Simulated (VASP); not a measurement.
# ScF3 in VASP: a series of runs

ScF3 is run at these levels: r2SCAN; tasks: single point.

Everything below comes from runs of VASP 6.6.1. Logs are shortened: lines on timing, memory, paths and dates and some standing lists are left out, and cuts for length are marked.

## Step 1: The cell of the first run

It takes space group Pm-3m (No. 221, cubic). Conventional cell: a = 3.852 Å, b = 3.852 Å, c = 3.852 Å, α = 90.00°, β = 90.00°, γ = 90.00°. Within 2.6 Å of Sc (site symmetry m-3m) lie 6 F at 1.93 Å. Within 2.6 Å of F (site symmetry 4/mmm) lie 2 Sc at 1.93 Å.

## Step 2: Single point, r2SCAN (strain -0.040 along x and y, -0.040 along z)

POSCAR reads:

```
ScF3
1.0
    3.8519520000      0.0000000000      0.0000000000
    0.0000000000      3.8519520000      0.0000000000
    0.0000000000      0.0000000000      3.8519520000
Sc F
1 3
Direct
    0.0000000000      0.0000000000      0.0000000000
    0.5000000000      0.0000000000      0.0000000000
    0.0000000000      0.5000000000      0.0000000000
    0.0000000000      0.0000000000      0.5000000000
```

INCAR.step1 reads:

```
ALGO = Normal ; EDIFF = 1E-4
ENCUT = 520 ; GGA = PE
ISMEAR = 0 ; LASPH = T
LCHARG = F ; LREAL = F
LWAVE = T ; NBANDS = 24
NELM = 60 ; PREC = Accurate
SIGMA = 0.05
```

INCAR.step2 reads:

```
ALGO = Normal ; EDIFF = 1E-6
ENCUT = 520 ; ISIF = 2
ISMEAR = 0 ; ISTART = 1
LASPH = T ; LCHARG = F
LMIXTAU = T ; LREAL = F
LWAVE = F ; METAGGA = R2SCAN
NBANDS = 24 ; NELM = 60
PREC = Accurate ; SIGMA = 0.05
```

KPOINTS reads:

```
k-points
0
Gamma
  6 6 6
```

Potentials or basis: VASP PAW PBE potentials, release 64 (Sc_sv, F).

Run with:

```
> cat potpaw_PBE.64/Sc_sv/POTCAR potpaw_PBE.64/F/POTCAR > POTCAR
> cp INCAR.step1 INCAR
> mpirun -np 1 vasp_std > vasp.out
> cp INCAR.step2 INCAR
> mpirun -np 1 vasp_std > vasp.out
```

OUTCAR:

```text
EDIFF = 1E-6
   ENCUT = 520
   ISIF = 2
   ISMEAR = 0
   ISTART = 1
   LASPH = T
   LREAL = F
   METAGGA = R2SCAN
   NELM = 60
   PREC = Accurate

 ion  position               nearest neighbor table
   1  0.000  0.000  0.000-   2 1.93   3 1.93   4 1.93   4 1.93   3 1.93   2 1.93
   2  0.500  0.000  0.000-   1 1.93   1 1.93
   3  0.000  0.500  0.000-   1 1.93   1 1.93
   4  0.000  0.000  0.500-   1 1.93   1 1.93

  LATTYP: Found a simple cubic cell.
 ALAT       =     3.8519520000

  Lattice vectors:

 A1 = (   3.8519520000,   0.0000000000,   0.0000000000)
 A2 = (   0.0000000000,   3.8519520000,   0.0000000000)
 A3 = (   0.0000000000,   0.0000000000,   3.8519520000)

Analysis of symmetry for initial positions (statically):
=====================================================================
 Subroutine PRICEL returns:
 Original cell was already a primitive cell.

 Routine SETGRP: Setting up the symmetry group for a
 simple cubic supercell.

 Subroutine GETGRP returns: Found 48 space group operations
 (whereof 48 operations were pure point group operations)
 out of a pool of 48 trial point group operations.

The static configuration has the point symmetry O_h .

Analysis of symmetry for dynamics (positions and initial velocities):
=====================================================================
 Subroutine PRICEL returns:
 Original cell was already a primitive cell.

 Routine SETGRP: Setting up the symmetry group for a
 simple cubic supercell.

 Subroutine GETGRP returns: Found 48 space group operations
 (whereof 48 operations were pure point group operations)
 out of a pool of 48 trial point group operations.

The dynamic configuration has the point symmetry O_h .

 Subroutine INISYM returns: Found 48 space group operations
 (whereof 48 operations are pure point group operations),
 and found     1 'primitive' translations

----------------------------------------------------------------------------------------

                                     Primitive cell

  volume of cell :      57.1535

  direct lattice vectors                    reciprocal lattice vectors
     3.851952000  0.000000000  0.000000000     0.259608635  0.000000000  0.000000000
     0.000000000  3.851952000  0.000000000     0.000000000  0.259608635  0.000000000
     0.000000000  0.000000000  3.851952000     0.000000000  0.000000000  0.259608635

  length of vectors
     3.851952000  3.851952000  3.851952000     0.259608635  0.259608635  0.259608635

  position of ions in fractional coordinates (direct lattice)
     0.000000000  0.000000000  0.000000000
     0.500000000  0.000000000  0.000000000
     0.000000000  0.500000000  0.000000000
     0.000000000  0.000000000  0.500000000

  ion indices of the primitive-cell ions
   primitive index   ion index
                 1           1
                 2           2
                 3           3
                 4           4

----------------------------------------------------------------------------------------

 KPOINTS: k-points

Automatic generation of k-mesh.
 Grid dimensions read from file:
 generate k-points for:    6    6    6

 Generating k-lattice:

  Cartesian coordinates                     Fractional coordinates (reciprocal lattice)
     0.043268106  0.000000000  0.000000000     0.166666667  0.000000000  0.000000000
     0.000000000  0.043268106  0.000000000     0.000000000  0.166666667  0.000000000
     0.000000000  0.000000000  0.043268106     0.000000000  0.000000000  0.166666667

  Length of vectors
     0.043268106  0.043268106  0.043268106

  Shift w.r.t. Gamma in fractional coordinates (k-lattice)
     0.000000000  0.000000000  0.000000000

 Subroutine IBZKPT returns following result:
 ===========================================

 Found     20 irreducible k-points:

 Following reciprocal coordinates:
            Coordinates               Weight
  0.000000  0.000000  0.000000      1.000000
  0.166667  0.000000  0.000000      6.000000
  0.333333  0.000000  0.000000      6.000000
  0.500000  0.000000  0.000000      3.000000
  0.166667  0.166667  0.000000     12.000000
  0.333333  0.166667  0.000000     24.000000
[... 12 lines left out ...]
  0.500000  0.500000  0.333333      6.000000
  0.500000  0.500000  0.500000      1.000000
   k-points           NKPTS =     20   k-points in BZ     NKDIM =     20   number of bands    NBANDS=     24
   number of dos      NEDOS =    301   number of ions     NIONS =      4
   total plane-waves  NPLWV =  27000
   dimension x,y,z NGX =    30 NGY =   30 NGZ =   30
   dimension x,y,z NGXF=    60 NGYF=   60 NGZF=   60
   ions per type =               1   3
   NGX,Y,Z   is equivalent  to a cutoff of  12.95, 12.95, 12.95 a.u.
   NGXF,Y,Z  is equivalent  to a cutoff of  25.90, 25.90, 25.90 a.u.
 SYSTEM =  unknown system
   PREC   = accura    normal or accurate (medium, high low for compatibility)
   ISTART =      1    job   : 0-new  1-cont  2-samecut
   ICHARG =      0    charge: 1-file 2-atom 10-const
   ISPIN  =      1    spin polarized calculation?
   LNONCOLLINEAR =      F non collinear calculations
   LSORBIT =      F    spin-orbit coupling
   LASPH  =      T    aspherical Exc in radial PAW
   ENCUT  =  520.0 eV  38.22 Ry    6.18 a.u.   7.16  7.16  7.16*2*pi/ulx,y,z
   NELM   =     60;   NELMIN=  2; NELMDL=  0     # of ELM steps
   EDIFF  = 0.1E-05   stopping-criterion for ELM
   LREAL  =      F    real-space projection
   EDIFFG = 0.1E-04   stopping-criterion for IOM
   NSW    =      0    number of steps for IOM
   IBRION =     -1    ionic relax: 0-MD 1-quasi-New 2-CG
   NFREE  =      0    steps in history (QN), initial steepest desc. (CG)
   ISIF   =      2    stress and relaxation
   ISYM   =      2    0-nonsym 1-usesym 2-fastsym
   POTIM  = 0.5000    time-step for ionic-motion
   TEBEG  =    0.0;   TEEND  =   0.0 temperature during run
   PSTRESS=    0.0 pullay stress
   NELECT =      32.0000    total number of electrons
   NUPDOWN=      -1.0000    fix difference up-down
   EMIN   =  10.00;   EMAX   =-10.00  energy-range for DOS
   EFERMI =   0.00;   METHOD = LEGACY
   ISMEAR =     0;   SIGMA  =   0.05  broadening in eV -4-tet -1-fermi 0-gaus
   EFERMI_NEDOS =   21; number of points for ismear=-14 and -15
   IALGO  =     38    algorithm
   IMIX   =      4    mixing-type and parameters
     AMIX     =   0.40;   BMIX     =  1.00
     AMIX_MAG =   1.60;   BMIX_MAG =  1.00
  volume/ion in A,a.u.               =      14.29        96.42
  Fermi-wavevector in a.u.,A,eV,Ry     =   1.349307  2.549820 24.771149  1.820628
  Thomas-Fermi vector in A             =   2.476904
   LORBIT       =      0    0 simple, 1 ext, 2 COOP (PROOUT), +10 PAW based schemes
   METAGGA = R2SCAN    functional components
   LHFCALC =     F    Hartree Fock is set to
   AEXX    =    0.0000 exact exchange contribution
   IVDW    =     0    specifies the selected vdW correction
   LEPSILON=     F    determine dielectric tensor
   LRPA    =     F    only Hartree local field effects (RPA)
 non-spin polarized calculation
 Gauss-broadening in eV      SIGMA  =   0.05
  energy-cutoff  :      520.00
  volume of cell :       57.15
 maximum number of plane-waves:      1568
 NGX is ok and might be reduce to    30
   NGX = 15   NGY = 15   NGZ = 15

 number of electron      32.0000031 magnetization

 Free energy of the ion-electron system (eV)
  ---------------------------------------------------
  ext. energy  EPLUGINS =         0.00000000
  ---------------------------------------------------
  free energy    TOTEN  =       -37.13861773 eV

  energy without entropy =      -37.13861773  energy(sigma->0) =      -37.13861773

 E-fermi :  -3.1426     XC(G=0):  -9.2574

 val. band max:       -3.4962247832   @ k =   0.5000   0.5000   0.5000
 cond. band min:       4.2598635879   @ k =   0.0000   0.0000   0.0000
 fundamental gap:      7.7560883711
 Fermi energy:        -3.1425502594

 k-point     1 :       0.0000    0.0000    0.0000
  band No.  band energies     occupation
      1     -50.1442      2.00000
      2     -27.9796      2.00000
      3     -27.9796      2.00000
      4     -27.9796      2.00000
      5     -24.9284      2.00000
      6     -24.6831      2.00000
[... 16 lines left out ...]
     23      14.2331      0.00000
     24      14.2331      0.00000

 k-point     2 :       0.1667    0.0000    0.0000
  band No.  band energies     occupation
      1     -50.1414      2.00000
      2     -28.2887      2.00000
      3     -27.9775      2.00000
      4     -27.9775      2.00000
      5     -24.8605      2.00000
      6     -24.6810      2.00000
[... 16 lines left out ...]
     23      12.8281      0.00000
     24      14.5536      0.00000

 k-point     3 :       0.3333    0.0000    0.0000
  band No.  band energies     occupation
      1     -50.1361      2.00000
      2     -28.7579      2.00000
      3     -27.9734      2.00000
      4     -27.9734      2.00000
      5     -24.8413      2.00000
      6     -24.6776      2.00000
[... 16 lines left out ...]
     23      10.9413      0.00000
     24      15.2877      0.00000

 k-point     4 :       0.5000    0.0000    0.0000
  band No.  band energies     occupation
      1     -50.1334      2.00000
      2     -28.9500      2.00000
      3     -27.9713      2.00000
      4     -27.9713      2.00000
      5     -24.8366      2.00000
      6     -24.6762      2.00000
[... 16 lines left out ...]
     23       9.9710      0.00000
     24      15.7229      0.00000

 k-point     5 :       0.1667    0.1667    0.0000
  band No.  band energies     occupation
      1     -50.1387      2.00000
      2     -28.2906      2.00000
      3     -28.2821      2.00000
      4     -27.9754      2.00000
      5     -24.7822      2.00000
      6     -24.3283      2.00000
[... 343 lines left out ...]
 k-point    18 :       0.5000    0.3333    0.3333
  band No.  band energies     occupation
      1     -50.1173      2.00000
      2     -28.9343      2.00000
      3     -28.7427      2.00000
      4     -28.7376      2.00000
      5     -23.4873      2.00000
      6     -23.4489      2.00000
[... 16 lines left out ...]
     23      11.6465      0.00000
     24      12.3419      0.00000

 k-point    19 :       0.5000    0.5000    0.3333
  band No.  band energies     occupation
      1     -50.1146      2.00000
      2     -28.9317      2.00000
      3     -28.9317      2.00000
      4     -28.7377      2.00000
      5     -23.4669      2.00000
      6     -23.0920      2.00000
[... 16 lines left out ...]
     23      12.2965      0.00000
     24      12.2965      0.00000

 k-point    20 :       0.5000    0.5000    0.5000
  band No.  band energies     occupation
      1     -50.1120      2.00000
      2     -28.9292      2.00000
      3     -28.9292      2.00000
      4     -28.9292      2.00000
      5     -23.0908      2.00000
      6     -23.0908      2.00000
[... 16 lines left out ...]
     23      13.5941      0.00000
     24      13.5941      0.00000

------------------------ aborting loop because EDIFF is reached ----------------------------------------

  FORCE on cell =-STRESS in cart. coord.  units (eV):
  Direction    XX          YY          ZZ          XY          YZ          ZX
  --------------------------------------------------------------------------------------
  -------------------------------------------------------------------------------------
  Total        6.9116692      6.9116692      6.9116692      0.0000000      0.0000000     -0.0000000
  in kB      193.7541106    193.7541106    193.7541106      0.0000000      0.0000000     -0.0000000
  external PRESSURE =     193.7541106 kB  Pullay stress =       0.0000000 kB

 VOLUME and BASIS-vectors are now :
 -----------------------------------------------------------------------------
  energy-cutoff  :      520.00
  volume of cell :       57.15
      direct lattice vectors                 reciprocal lattice vectors
     3.851952000  0.000000000  0.000000000     0.259608635  0.000000000  0.000000000
     0.000000000  3.851952000  0.000000000     0.000000000  0.259608635  0.000000000
     0.000000000  0.000000000  3.851952000     0.000000000  0.000000000  0.259608635

 POSITION                                       TOTAL-FORCE (eV/Angst)
 -----------------------------------------------------------------------------------
      0.00000      0.00000      0.00000         0.000000      0.000000      0.000000
      1.92598      0.00000      0.00000         0.000000      0.000000      0.000000
      0.00000      1.92598      0.00000         0.000000      0.000000      0.000000
      0.00000      0.00000      1.92598         0.000000      0.000000      0.000000
 -----------------------------------------------------------------------------------
    total drift:                                0.000000      0.000000      0.000000

  FREE ENERGIE OF THE ION-ELECTRON SYSTEM (eV)
  ---------------------------------------------------
  free  energy   TOTEN  =       -37.1386177263 eV

  energy  without entropy=      -37.1386177263  energy(sigma->0) =      -37.13861773
```

Wall time 75 s (1 thread of Intel Xeon 8481C, shared host); peak memory 0.18 GiB.

Results:

| Item | Value |
| --- | --- |
| Free energy | -37.1386 eV |
| Pressure | 19.4 GPa |
| Band gap on the k mesh | 7.76 eV (least direct gap 8.26 eV) |

Caveat: the cell differs from its parent crystal (strain -0.040 along x and y, -0.040 along z); the cell stands under pressure; the PAW data sets were made with another functional, which shifts forces and pressure a little. A k mesh can miss the band edges.

## Step 3: Single point, r2SCAN (strain -0.080 along x and y, -0.040 along z)

POSCAR, as its differences from that of step 2:

```diff
@@ -2,4 +2,4 @@
 1.0
-    3.8519520000      0.0000000000      0.0000000000
-    0.0000000000      3.8519520000      0.0000000000
+    3.6914540000      0.0000000000      0.0000000000
+    0.0000000000      3.6914540000      0.0000000000
     0.0000000000      0.0000000000      3.8519520000
```

INCAR.step1 reads:

```
PREC = Accurate
ENCUT = 520
ISMEAR = 0
SIGMA = 0.05
LREAL = F
LASPH = T
NELM = 80
NBANDS = 24
GGA = PE
ALGO = Normal
EDIFF = 1E-4
LWAVE = T
LCHARG = F
```

INCAR.step2 reads:

```
PREC = Accurate
ENCUT = 520
EDIFF = 1E-7
ISMEAR = 0
SIGMA = 0.05
LREAL = F
LASPH = T
NELM = 80
ALGO = Normal
ISIF = 2
LWAVE = F
LCHARG = F
METAGGA = R2SCAN
LMIXTAU = T
NBANDS = 24
ISTART = 1
```

KPOINTS reads:

```
regular mesh
0
Gamma
  6 6 6
```

Potentials or basis: VASP PAW PBE potentials, release 64 (Sc_sv, F).

Run with:

```
> cat potpaw_PBE.64/Sc_sv/POTCAR potpaw_PBE.64/F/POTCAR > POTCAR
> cp INCAR.step1 INCAR
> mpirun -np 1 vasp_std > vasp.out
> cp INCAR.step2 INCAR
> mpirun -np 1 vasp_std > vasp.out
```

It took 97 s on 1 thread of Intel Xeon 8481C, shared host; peak memory 0.19 GiB.

It converged, with:

| Property | Result |
| --- | --- |
| Free energy | -36.2198 eV |
| Pressure | 37.8 GPa |
| Band gap on the k mesh | 8.10 eV (least direct gap 8.54 eV) |

Stress tensor (GPa, compression positive):
```
44.93  0.00  0.00
 0.00 44.93  0.00
 0.00  0.00 23.65
```

Levels at points of the mesh, in eV from the valence-band top:
```csv
k point,band 12,band 13,band 14,band 15,band 16,band 17,band 18,band 19,band 20,band 21
"(0.00, 0.00, 0.00)",-0.80,-0.80,-0.45,-0.44,-0.44,8.10,8.12,8.12,8.93,10.61
"(0.50, 0.00, 0.00)",-1.59,-1.21,-0.91,-0.55,-0.43,8.20,9.55,9.57,10.65,11.70
"(0.50, 0.50, 0.00)",-1.87,-1.01,-1.01,-0.82,-0.21,9.64,9.64,10.59,11.49,13.33
"(0.00, 0.00, 0.50)",-1.22,-1.18,-1.18,-0.66,-0.66,8.15,9.25,9.25,10.98,11.47
"(0.50, 0.00, 0.50)",-1.57,-1.52,-1.14,-0.93,-0.01,9.32,9.60,10.35,11.89,13.31
"(0.50, 0.50, 0.50)",-3.02,-2.99,-0.21,0.00,0.00,10.47,10.47,10.68,12.46,14.10
```

Caveat: the cell differs from its parent crystal (strain -0.080 along x and y, -0.040 along z); the stress differs along the axes, from 24 to 45 GPa; the PAW data sets were made with another functional, which shifts forces and pressure a little. A k mesh can miss the band edges.
